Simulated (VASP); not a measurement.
# LaInPt: structure and properties in VASP

Wanted: the relaxed cell of LaInPt and its properties. The steps: full relaxation (AM05), second relaxation, single point with fields (AM05), band structure (AM05), density of states (AM05) and independent-particle dielectric function (AM05). The start is a computed cell from the Materials Project.

Method: AM05; plane waves and PAW (La, In_d, Pt), in VASP 6.6.1.

## 1. Set-up

Before any relaxation, the start is as follows. The structure is hexagonal, space group P-62m (No. 189). Conventional cell: a = 7.721 Å, b = 7.721 Å, c = 4.184 Å, α = 90.00°, β = 90.00°, γ = 120.00°. La has 5 Pt at 3.13 to 3.20 Å and 6 In at 3.36 to 3.48 Å nearest. In has 4 Pt at 2.82 to 2.97 Å and 2 In at 3.28 Å and 6 La at 3.36 to 3.48 Å nearest. Pt has 3 In at 2.97 Å and 6 La at 3.13 Å nearest. Nearest to Pt lie 6 In at 2.82 Å and 3 La at 3.20 Å. Farther neighbours are not listed.

Coordinates:

```
La In Pt
1.0
     7.72094    0.00000    0.00000
    -3.86047    6.68653    0.00000
     0.00000    0.00000    4.18450
La In Pt
3 3 3
Direct
  0.41395 0.41395 0.50000
  0.00000 0.58605 0.50000
  0.58605 0.00000 0.50000
  0.75507 0.75507 0.00000
  0.24493 0.00000 0.00000
  0.00000 0.24493 0.00000
  0.66667 0.33333 0.00000
  0.33333 0.66667 0.00000
  0.00000 0.00000 0.50000
```

## 2. Full relaxation (AM05)

The start need not lie at this functional's minimum. ISIF = 3 frees volume, shape and positions, and EDIFFG sets the threshold on forces and stress at which the search stops. AM05 is built from the electron gas and the surface model, and does well on lattice constants.

Contents of INCAR:

```
SYSTEM = LaInPt
PREC = Accurate
ENCUT = 400
EDIFF = 1E-06
NELM = 100
ISMEAR = 1
SIGMA = 0.2
LREAL = .FALSE.
ALGO = Normal
GGA = AM
NBANDS = 63
LASPH = .TRUE.
LORBIT = 11
LWAVE = .FALSE.
LCHARG = .FALSE.
KPAR = 8
IBRION = 2
NSW = 60
ISIF = 3
EDIFFG = -0.01
```

Contents of POSCAR:

```
LaInPt
1.0
    7.7209416848      0.0000000000      0.0000000000
   -3.8604708424      6.6865316402      0.0000000000
    0.0000000000      0.0000000000      4.1844981000
La In Pt
3 3 3
Direct
    0.4139530200      0.4139530200      0.5000000000
    0.0000000000      0.5860469800      0.5000000000
    0.5860469800      0.0000000000      0.5000000000
    0.7550669700      0.7550669700      0.0000000000
    0.2449330300      0.0000000000      0.0000000000
    0.0000000000      0.2449330300      0.0000000000
    0.6666666700      0.3333333300      0.0000000000
    0.3333333300      0.6666666700      0.0000000000
    0.0000000000      0.0000000000      0.5000000000
```

Contents of KPOINTS:

```
Automatic mesh
0
Gamma
4 4 6
0 0 0
```

The projector-augmented-wave data sets are La, In_d and Pt (PBE family, release 64).

The run is started by

```console
> mpirun -np 8 vasp_std
```

The runs that follow: second relaxation; single point with fields (AM05); band structure (AM05); density of states (AM05); independent-particle dielectric function (AM05).

Q: Predict the relaxed volume.

With AM05, LaInPt relaxes to 23.17 Å³/atom in space group P-62m (held by the symmetry of the run) and comes out as a metal. Band structure (AM05): Of the bands kept, 6 cross the Fermi level on this path. Spin-orbit coupling is left out, and with elements this heavy it would split and shift bands near the Fermi level.

| Quantity | Value |
| --- | --- |
| relaxed volume | 23.17 Å³/atom |
| band gap | none, a metal |

The k-sampling is coarse for a metal, so the Fermi level, pressures and the shape of the cell carry errors. No search among competing phases was made, and a listed structure need not be the one stable at ambient conditions. All values are for a static lattice at zero temperature.

Measured cost of this study's runs, whether or not they are used above (VASP, AM05, LaInPt, 9 atoms, cutoff 400 eV), all on 8 MPI ranks of Intel Xeon 6975P-C (Granite Rapids), shared host:

| run | k-mesh | runs | wall time |
| --- | --- | --- | --- |
| cell relaxation | 4×4×6 | 2 | 41 s to 4 min each |
| SCF | 4×4×6 | 1 | 32 s |
| SCF and bands | 4×4×6 | 1 | 2.7 min |
| SCF and DOS | 5×5×8 | 1 | 67 s |
| SCF and optical response | 5×5×8 | 1 | 84 s |

[Lines on the potential files, build, host, timing and source positions are cut from VASP's logs without a mark.]

[Logs are printed without paths, hosts, clocks, repeated set-up lines and the standing remarks that a program may print on its own settings, such as how far it seeks lower states.]

[Hosts, paths, dates, database ids (printed as entryN), source tags and the programs' standing remarks are cut or masked in the printed files.]

[A measured line is paired with the nearest computed mode of its activity, which favours agreement.]

[In band tables of VASP the shares of atoms and orbitals are scaled to a sum of 1 inside the atoms' spheres.]
